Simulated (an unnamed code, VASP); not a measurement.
# Cross-check of GaP between VASP and the unnamed code

Aim: how closely do two programs agree when they are given the same cell, functional and k mesh?

Program: the unnamed code. Level of theory: plane waves, with VASP 6.6.1 beside it; relaxation of cell and atoms at r2SCAN and zone-centre phonons at r2SCAN. Results are calculated unless marked as measured.

## 1. Set-up

Symmetry: F-43m, No. 216, cubic system. Conventional cell: a = 5.451 Å, b = 5.451 Å, c = 5.451 Å, α = 90.00°, β = 90.00°, γ = 90.00°. Ga has 4 P at 2.36 Å nearest. Nearest to P lie 4 Ga at 2.36 Å. Farther neighbours are not listed.

Structure file:

```cif
data_structure
_symmetry_space_group_name_H-M 'P 1'
_symmetry_Int_Tables_number 1
_cell_length_a 3.8541
_cell_length_b 3.8541
_cell_length_c 3.8541
_cell_angle_alpha 60.000
_cell_angle_beta 60.000
_cell_angle_gamma 60.000
_cell_volume 40.48
loop_
_atom_site_label
_atom_site_type_symbol
_atom_site_fract_x
_atom_site_fract_y
_atom_site_fract_z
_atom_site_occupancy
Ga1 Ga 0.00000 0.00000 0.00000 1
P2 P 0.75000 0.75000 0.75000 1
```

## 2. VASP: relaxation of cell and atoms, r2SCAN

The relaxed volume is the usual yardstick between codes: its relative difference is about their pressure difference at one cell divided by the bulk modulus.

Lines of VASP's logs that name or quote its potential files are left out.

Input file INCAR:

```
SYSTEM = GaP
PREC = Accurate
ENCUT = 450
EDIFF = 1E-07
NELM = 100
ISMEAR = 0
SIGMA = 0.03
LREAL = .FALSE.
ALGO = Normal
METAGGA = R2SCAN
LASPH = .TRUE.
NBANDS = 15
LORBIT = 11
LWAVE = .FALSE.
LCHARG = .FALSE.
KPAR = 4
IBRION = 2
NSW = 50
ISIF = 3
EDIFFG = -0.002
```

Input file POSCAR:

```
GaP
1.0
    0.0000000000      2.7252500000      2.7252500000
    2.7252500000      0.0000000000      2.7252500000
    2.7252500000      2.7252500000      0.0000000000
Ga P
1 1
Direct
    0.0000000000      0.0000000000      0.0000000000
    0.7500000000      0.7500000000      0.7500000000
```

Input file KPOINTS:

```
Automatic mesh
0
Gamma
10 10 10
0 0 0
```

Potentials, in the order of the species: Ga_d and P (PBE family, release 64).

The run is started by

```sh
$ mpirun -np 4 vasp_std
```

Numbers of over 12 decimals in the logs are rounded to 6 here.

What it wrote:

```text
[banner, memory and clock lines left out]
running    4 mpi-ranks, on    1 nodes
 distrk:  each k-point on    1 cores,    4 groups
 distr:  one band on    1 cores,    1 groups

 POSCAR found type information on POSCAR GaP
 POSCAR found :  2 types and       2 ions
|                                                                             |
|               ----> ADVICE to this user running VASP <----                  |
|                                                                             |
|     You enforced a specific xc type in the INCAR file but a different       |
|     [... a line on the potential file left out ...]
|     I HOPE YOU KNOW WHAT YOU ARE DOING!                                     |
|                                                                             |

 LDA part: xc-table for (None), standard interpolation
 POSCAR, INCAR and KPOINTS ok, starting setup
 FFT: planning ... GRIDC
 FFT: planning ... GRID_SOFT
 FFT: planning ... GRID
 WAVECAR not read
 entering main loop
       N       E                     dE             d eps       ncg     rms          rms(c)
DAV:   1     0.624168839884E+02    0.62417E+02   -0.86139E+03  1465   0.162E+03
DAV:   2    -0.176877050190E+02   -0.80105E+02   -0.76262E+02  1543   0.303E+02
DAV:   3    -0.236436846080E+02   -0.59560E+01   -0.59314E+01  1774   0.678E+01
DAV:   4    -0.237396671228E+02   -0.95983E-01   -0.95948E-01  1769   0.929E+00
DAV:   5    -0.237414618241E+02   -0.17947E-02   -0.17947E-02  1817   0.111E+00    0.483E+00
DAV:   6    -0.214671153433E+02    0.22743E+01   -0.60542E-01  1816   0.154E+01    0.311E+00
DAV:   7    -0.214589571443E+02    0.81582E-02   -0.21601E-01  1718   0.395E+00    0.166E+00
DAV:   8    -0.214633396911E+02   -0.43825E-02   -0.98488E-03  1711   0.817E-01    0.714E-01
DAV:   9    -0.214636236663E+02   -0.28398E-03   -0.19862E-03  1669   0.448E-01    0.763E-02
DAV:  10    -0.214636101483E+02    0.13518E-04   -0.15165E-04  1796   0.961E-02    0.366E-02
DAV:  11    -0.214636086197E+02    0.15286E-05   -0.19737E-05  1711   0.407E-02    0.603E-03
DAV:  12    -0.214636066885E+02    0.19312E-05   -0.17485E-06  1791   0.112E-02    0.275E-03
DAV:  13    -0.214636074594E+02   -0.77081E-06   -0.28435E-07  1772   0.795E-03    0.135E-03
DAV:  14    -0.214636078638E+02   -0.40447E-06   -0.19725E-08   950   0.140E-03    0.898E-04
DAV:  15    -0.214636078525E+02    0.11290E-07   -0.16900E-08   922   0.297E-03
   1 F= -.21463608E+02 E0= -.21463608E+02  d E =-.214636E+02
[...]
2 F= -.21463630E+02 E0= -.21463630E+02  d E =-.221728E-04
[...]
3 F= -.21463631E+02 E0= -.21463631E+02  d E =-.231706E-04
 curvature:  -0.24 expect dE=-0.627E-06 dE for cont linesearch -0.627E-06
 ZBRENT: interpolating
 opt :   0.6561  next Energy=   -21.463632 (dE=-0.240E-04)
 bond charge predicted
       N       E                     dE             d eps       ncg     rms          rms(c)
DAV:   1    -0.214636436794E+02   -0.12641E-04   -0.14090E-04  1781   0.238E-01    0.205E-02
DAV:   2    -0.214636331473E+02    0.10532E-04   -0.13664E-05  1760   0.873E-02    0.964E-03
DAV:   3    -0.214636297860E+02    0.33614E-05   -0.24567E-06  1816   0.357E-02    0.200E-03
DAV:   4    -0.214636296722E+02    0.11378E-06   -0.35491E-07  1674   0.901E-03    0.611E-04
DAV:   5    -0.214636298316E+02   -0.15941E-06   -0.12568E-08   747   0.139E-03    0.431E-04
DAV:   6    -0.214636300456E+02   -0.21396E-06   -0.74014E-09   705   0.125E-03    0.145E-04
DAV:   7    -0.214636300311E+02    0.14430E-07   -0.12196E-09   705   0.366E-04
   4 F= -.21463630E+02 E0= -.21463630E+02  d E =-.221786E-04
 curvature:  -0.33 expect dE=-0.348E-08 dE for cont linesearch -0.348E-08
 trial: gam=-0.01573 g(F)=  0.156E-43 g(S)=  0.106E-07 ort = 0.665E-06 (trialstep = 0.931E+00)
 search vector abs. value=  0.103E-09
 reached required accuracy - stopping structural energy minimisation
```

OUTCAR, selected parts (step 2):

```text
ion  position               nearest neighbor table
   1  0.000  0.000  0.000-   2 2.36   2 2.36   2 2.36   2 2.36
   2  0.750  0.750  0.750-   1 2.36   1 2.36   1 2.36   1 2.36

  LATTYP: Found a face centered cubic cell.
 ALAT       =     5.4505000000

 Subroutine GETGRP returns: Found 24 space group operations
 (whereof 24 operations were pure point group operations)

The static configuration has the point symmetry T_d .

 Found     47 irreducible k-points:

   k-points           NKPTS =     47   k-points in BZ     NKDIM =     47   number of bands    NBANDS=     15

   dimension x,y,z NGX =    28 NGY =   28 NGZ =   28
   dimension x,y,z NGXF=    56 NGYF=   56 NGZF=   56

   ENCUT  =  450.0 eV  33.07 Ry    5.75 a.u.   6.67  6.67  6.67*2*pi/ulx,y,z

   NELECT =      18.0000    total number of electrons

 k-points in reciprocal lattice and weights: Automatic mesh
   0.00000000  0.00000000  0.00000000       0.001
   0.10000000  0.00000000  0.00000000       0.008
   0.20000000  0.00000000  0.00000000       0.008
   0.30000000  0.00000000  0.00000000       0.008
   0.40000000  0.00000000  0.00000000       0.008
   0.50000000  0.00000000  0.00000000       0.004
   0.10000000  0.10000000  0.00000000       0.006
   0.20000000  0.10000000  0.00000000       0.024
   0.30000000  0.10000000  0.00000000       0.024
[...]
-0.30000000  0.40000000  0.20000000       0.024
  -0.30000000  0.50000000  0.20000000       0.012

 average (electrostatic) potential at core
       1 -70.1740       2 -86.4446

 E-fermi :   4.6092

 k-point     1 :       0.0000    0.0000    0.0000
  band No.  band energies     occupation
    ...
      5     -10.4036      2.00000
      6      -8.5577      2.00000
      7       4.4727      2.00000
      8       4.4727      2.00000
      9       4.4727      2.00000
     10       6.8269      0.00000
     11       8.6636      0.00000
     12       8.6638      0.00000
     13       8.6638      0.00000
     14      13.9418      0.00000
    ...

 k-point     2 :       0.1000    0.0000    0.0000
  band No.  band energies     occupation
    ...
      5     -10.4037      2.00000
      6      -8.4201      2.00000
      7       3.3041      2.00000
      8       4.3124      2.00000
      9       4.3124      2.00000
     10       7.3295      0.00000
     11       8.9122      0.00000
     12       8.9123      0.00000
     13       9.0482      0.00000
     14      14.2784      0.00000
    ...

 k-point     3 :       0.2000    0.0000    0.0000
  band No.  band energies     occupation
    ...
      5     -10.4032      2.00000
      6      -8.0226      2.00000
      7       1.4273      2.00000
      8       3.9629      2.00000
      9       3.9629      2.00000
     10       7.1983      0.00000
     11       9.3945      0.00000
     12       9.3946      0.00000
     13      10.5082      0.00000
     14      13.8526      0.00000
    ...

  Total       -0.0003831     -0.0003831     -0.0003831      0.0000000     -0.0000000      0.0000000
  in kB       -0.0151793     -0.0151793     -0.0151793      0.0000000     -0.0000000      0.0000000
  external PRESSURE =      -0.0151793 kB  Pullay stress =       0.0000000 kB

  energy-cutoff  :      450.00
  volume of cell :       40.43
      direct lattice vectors                 reciprocal lattice vectors
    -0.000000000  2.724216113  2.724216113    -0.183539036  0.183539036  0.183539036
     2.724216113  0.000000000  2.724216113     0.183539036 -0.183539036  0.183539036
     2.724216113  2.724216113 -0.000000000     0.183539036  0.183539036 -0.183539036

 POSITION                                       TOTAL-FORCE (eV/Angst)
 -----------------------------------------------------------------------------------
      0.00000      0.00000      0.00000        -0.000000     -0.000000     -0.000000
      4.08632      4.08632      4.08632         0.000000      0.000000      0.000000
 -----------------------------------------------------------------------------------
    total drift:                                0.000003      0.000003      0.000003

  FREE ENERGIE OF THE ION-ELECTRON SYSTEM (eV)
  ---------------------------------------------------
  free  energy   TOTEN  =       -21.4636300311 eV

  energy  without entropy=      -21.4636300311  energy(sigma->0) =      -21.46363003

 reached required accuracy - stopping structural energy minimisation

 total charge
# of ion       s       p       d       tot
------------------------------------------
    1        0.832   0.848  10.018  11.698
    2        1.009   1.541   0.000   2.551
--------------------------------------------------
tot          1.841   2.390  10.018  14.248

[... 3 further parts left out ...]
```

The gap is read on the k-mesh alone, so it is an upper bound where the band edges lie off the mesh. The PAW data sets were made with PBE, which is usual practice but a small mismatch for other functionals. The run keeps the 24 symmetry operations of its start, so it cannot find a distortion of lower symmetry.

## 3. The unnamed code: relaxation of cell and atoms, r2SCAN

The unnamed code runs on its default PAW (the set named soft_2) files.

The same cell, functional, mesh and smearing now go to the unnamed code, which takes its cutoff from its data sets.

Input file input.yaml:

```yaml
crystal:
  lattice:
    - [0.0, 2.72525, 2.72525]
    - [2.72525, 0.0, 2.72525]
    - [2.72525, 2.72525, 0.0]
  atoms:
    - { symbol: Ga, position: [0.0, 0.0, 0.0] }
    - { symbol: P, position: [0.75, 0.75, 0.75] }
hamiltonian:
  xc: r2scan
  pseudopotentials: { kind: paw }
kpoints:
  mp_grid: { grid: [10, 10, 10] }
scf:
  occupations: { method: gaussian, width: 0.03 }
relax:
  f_tol: 0.01
  max_steps: 60
  cell: { stress_tol: 0.05 }
output:
  forces: true
  stress: true
```

The run is started by

```sh
$ dft run input.yaml --threads 4 --pin off --max-ram 9216MiB --backend cpu --events-out ev --progress --plain --runs-dir out
```

What it wrote:

```text
Engine: dft, aarch64-unknown-linux-gnu
Pseudopotentials: kind: paw
Pseudopotential: Ga, paw, valence charge 13, recommended cutoff 500 eV (meta_gga), Ga.paw
Pseudopotential: P, paw, valence charge 5, recommended cutoff 500 eV (meta_gga), P.paw
Functional definition: r2SCAN
  parameter k0 = 0.174
  parameter k1 = 0.065
  parameter a1 = 4.9479
  exchange = r2scan_x(k0 = k0, k1 = k1, a1 = a1)
  correlation = r2scan_c
Crystal: 2 atoms, lattice volume = 40.481 Å³
Basis set: ecut = 500 eV, 965 PW (Γ), exchange–correlation on 120×120×120 points (64 copies of the dense FFT grid, shifted against one another)
Bands: 13, of which v1, the nominal top of the filled ones, is band 9 counted from 1 (8 counted from 0)
Symmetry: 24 space group operations
Space group: F-43m (ITA 216), of the structure as read, at distance tolerance 3.4e-5 Å
k-points: 47 of 1000 (time reversal used)
Non-local potential: Ga, projectors of the file, l = 0: 2, l = 1: 2, l = 2: 3, l = 3: 1
Non-local potential: P, projectors of the file, l = 0: 2, l = 1: 2, l = 2: 2
PAW form: soft (Blöchl's): semilocal exchange-correlation on the pseudo side does not see the compensation charge
PAW frozen core: Ga, regenerated for the run's functional (the file was generated under x = pbe(κ = 0.804, μ = 0.219515), c = pbe(β = 0.066725))
PAW frozen core: P, regenerated for the run's functional (the file was generated under x = pbe(κ = 0.804, μ = 0.219515), c = pbe(β = 0.066725))
PAW one-centre angular grid: Ga, 590 points (default); XC on 160 Gauss nodes
PAW one-centre angular grid: P, 302 points (default); XC on 160 Gauss nodes
Initial density: superposition of atomic densities (neutral atoms: chi_scale 0, normalization atom), corrected by the library's trained network
Initial wavefunctions: pseudopotential atomic-orbital guess
Functional: x = r2scan, c = r2scan; τ floored in thin density (d = 2e-4 eV/Å³)
SCF iter   1: F=—  HF=-4550.475461 eV  |F-HF|=—  |Δ(HF+E_count)|=         —  Δρ=8.75e-3  dr2=1.86e-2  dr2_τ=7.34e-3  ethr=1.77e-3  ⟨swp⟩=6.2  Hψ=4108  notcnv=0
preconditioner: auto → none  [insulator: Δε(μ)=1.791 eV  Ē_g=16.400 eV  σ=0.030 eV  W_gap=1.00  n_scr=14 (ndim 8)  ℏωp=24.8 eV  f_vac=0.013  D(μ)=0.00/eV (n_scr^D=0)  ε∞_Penn≈3.3]
SCF iter   2: F=—  HF=-4550.485822 eV  |F-HF|=—  |Δ(HF+E_count)|=   1.04e-2  Δρ=2.32e-3  dr2=3.11e-3  dr2_τ=9.82e-5  ethr=1.03e-4  ⟨swp⟩=3.0  Hψ=1739  notcnv=0
SCF iter   3: F=—  HF=-4550.484263 eV  |F-HF|=—  |Δ(HF+E_count)|=   1.56e-3  Δρ=1.70e-3  dr2=5.08e-4  dr2_τ=7.43e-6  ethr=1.73e-5  ⟨swp⟩=2.0  Hψ=1222  notcnv=0
SCF iter   4: F=—  HF=-4550.484491 eV  |F-HF|=—  |Δ(HF+E_count)|=   2.28e-4  Δρ=2.43e-4  dr2=4.13e-5  dr2_τ=4.93e-7  ethr=2.82e-6  ⟨swp⟩=2.9  Hψ=1031  notcnv=0
SCF iter   5: F=—  HF=-4550.484476 eV  |F-HF|=—  |Δ(HF+E_count)|=   1.48e-5  Δρ=8.37e-5  dr2=2.43e-6  dr2_τ=2.89e-8  ethr=2.29e-7  ⟨swp⟩=2.0  Hψ=757  notcnv=0
SCF iter   6: F=-4550.484476 eV  HF=-4550.484476 eV  |F-HF|=6.99e-8  |Δ(HF+E_count)|=   6.19e-7  Δρ=9.78e-6  dr2=3.74e-8  dr2_τ=3.46e-9  ethr=5.56e-10  ⟨swp⟩=4.0  Hψ=2814  notcnv=0
SCF 1 converged in 6 iterations: F = -4550.484476 eV  dr2 = 3.74e-8
  greatest PAW one-centre occupation: 0.993 electrons in one spin orbital (limit 2), on the Ga atom at site 0 (counted from 0), in its partial waves of l = 2
relax step   1: F+E_penalty+E_count = -4550.48447570 eV  Δ(F+E_penalty+E_count) = +0.000e0 eV  max|allowed force component| = 2.591e-16 eV/Å  Δτ_max = 0.0000 Å  P = +0.043 GPa  Ω = 40.481 Å³  (6 SCF iters, dr2 threshold 1.00e-7 eV, accepted)
Initial density: handed on by an earlier stage of this run
Initial wavefunctions: pseudopotential atomic-orbital guess (no wavefunctions were taken with the density)
iter 1 solved again at ethr=1.08e-6 eV; its pass at ethr=3.10e-3 eV (dr2=1.94e-4 eV) is discarded
SCF iter   1: F=—  HF=-4550.484476 eV  |F-HF|=—  |Δ(HF+E_count)|=         —  Δρ=1.06e-5  dr2=4.19e-8  dr2_τ=3.32e-9  ethr=1.08e-6  ⟨swp⟩=2.9  Hψ=5605  notcnv=0
eigensolver tolerance schedule: the retry pair's looser diagonalisation over-reported the residual by 4627.75 of it (diagonalisation noise at an unbounded share of the residual, at the tolerance the schedule requests for it); recorded, not acted on — ethr = c·dr2/N_el stays at c = 1.0e-1
preconditioner: auto → none  [insulator: Δε(μ)=1.857 eV  Ē_g=16.250 eV  σ=0.030 eV  W_gap=1.00  n_scr=14 (ndim 8)  ℏωp=24.8 eV  f_vac=0.007  D(μ)=0.00/eV (n_scr^D=0)  ε∞_Penn≈3.3]
SCF iter   2: F=—  HF=-4550.484476 eV  |F-HF|=—  |Δ(HF+E_count)|=   2.67e-7  Δρ=6.87e-6  dr2=9.38e-9  dr2_τ=2.41e-10  ethr=2.33e-10  ⟨swp⟩=3.3  Hψ=1377  notcnv=0
SCF iter   3: F=—  HF=-4550.484476 eV  |F-HF|=—  |Δ(HF+E_count)|=   1.44e-9  Δρ=2.44e-6  dr2=1.11e-9  dr2_τ=2.68e-11  ethr=5.21e-11  ⟨swp⟩=2.0  Hψ=1000  notcnv=0
SCF iter   4: F=—  HF=-4550.484476 eV  |F-HF|=—  |Δ(HF+E_count)|=   1.17e-9  Δρ=8.05e-7  dr2=2.04e-10  dr2_τ=4.89e-12  ethr=6.17e-12  ⟨swp⟩=3.0  Hψ=1037  notcnv=0
SCF iter   5: F=-4550.484476 eV  HF=-4550.484476 eV  |F-HF|=0.00e0  |Δ(HF+E_count)|=  8.19e-11  Δρ=7.36e-8  dr2=1.28e-12  dr2_τ=1.25e-13  ethr=1.00e-12  ⟨swp⟩=5.0  Hψ=2999  notcnv=0
SCF 2 converged in 5 iterations: F = -4550.484476 eV  dr2 = 1.28e-12
relax step   2: F+E_penalty+E_count = -4550.48447574 eV  Δ(F+E_penalty+E_count) = -4.430e-8 eV  max|allowed force component| = 2.405e-16 eV/Å  Δτ_max = 0.0000 Å  P = +0.043 GPa  Ω = 40.481 Å³  stress off target by 4.28e-2 GPa  SCF on the basis re-selected at this cell (its energy is not comparable with the rows above)  (5 SCF iters)
basis re-selected at this cell: Δ(F+E_penalty+E_count) = -4.430e-8 eV, ΔP = -0.000 GPa vs the last step (what re-selecting the basis moved, of the pressure what is left beyond the Pulay correction that the steps carried, after the strain that the cell walked since its last selection, with what the two solves' SCF thresholds leave and, on support functions, any second-order correction that the steps lacked; it is no m [...]
SCF converged after 5 iterations
Free energy (F): -4550.484476 eV
Harris-Foulkes:  -4550.484476 eV  (|F-HF|=0.00e0)
Internal energy: -4550.484476 eV  (E = F + TS)
E sigma→0 (E₀):  -4550.484476 eV
Fermi energy:    7.827019 eV
--- Per-component energies (eV) ---
  E_band       = -67.632067
  E_kinetic    = 185.473508
  E_local      = -2202.684232  (includes V_loc(G=0)·N_el)
  E_nonlocal   = 460.444100
  E_hartree    = 1020.475148
  E_xc         = -120.990112
  E_vxc        = -124.835381  (∫ρ·V_xc dr)
  E_paw        = -2579.813991  (= ΣΔE_a)
  E_vpaw       = -432.996706  (= ΣTr[D̂ρ^β])
  E_aug_tail   = -0.000042  (compensation charges beyond the density's cutoff)
  E_vtau       = 6.016362  (kinetic-family band-sum trace: ∫τ·v_τ [+ j·A + Jᵃ·Aᵃ] dr)
  E_ewald      = -1312.644944
  E_core_change = -0.743912  (= ΣΔE_core)
  E_smearing   = -0.000000  (= −TS)
  E_closure    = 0.000000  (closes the sum)
  Σ components = -4550.484476   (vs F -4550.484476, Δ=0.00e0)
--- Forces (eV/Å), atoms counted from 1 ---
  atom   1  Ga    -0.00000000     0.00000000    -0.00000000
  atom   2  P      0.00000000    -0.00000000     0.00000000
  max |Σ_I F_I| component: 3.70e-17 eV/Å
--- Stress (GPa, compression-positive) ---
        0.042837      -0.000000      -0.000000
       -0.000000       0.042837       0.000000
       -0.000000       0.000000       0.042837
  P = ⅓ Tr σ = 0.0428 GPa (0.428 kbar)
--- Relaxed structure (1 steps of the walk, 1 accepted, 1 SCFs on fresh bases) ---
  F+E_penalty+E_count = -4550.48447574 eV   max|allowed force component| = 2.405e-16 eV/Å   (the final SCF, on the basis selected at the relaxed cell)
  cell:  # Å, volume = 40.4808 Å³
    - [0.0, 2.72525, 2.72525]
    - [2.72525, 0.0, 2.72525]
    - [2.72525, 2.72525, 0.0]
  atoms:
    - { symbol: Ga, position: [0.0, 0.0, 0.0] }
    - { symbol: P, position: [0.75, 0.75, 0.75] }
```

Elapsed: 2.6 s, on 4 threads of Arm Neoverse V2, shared host; peak memory 0.48 GiB.

[end of part 1 of 2]

[Lines on the potential files, build, host, timing and source positions are cut from VASP's logs without a mark.]

[Logs are printed without paths, hosts, clocks, repeated set-up lines and the standing remarks that a program may print on its own settings, such as how far it seeks lower states.]

[Hosts, paths, dates, database ids (printed as entryN), source tags and the programs' standing remarks are cut or masked in the printed files.]
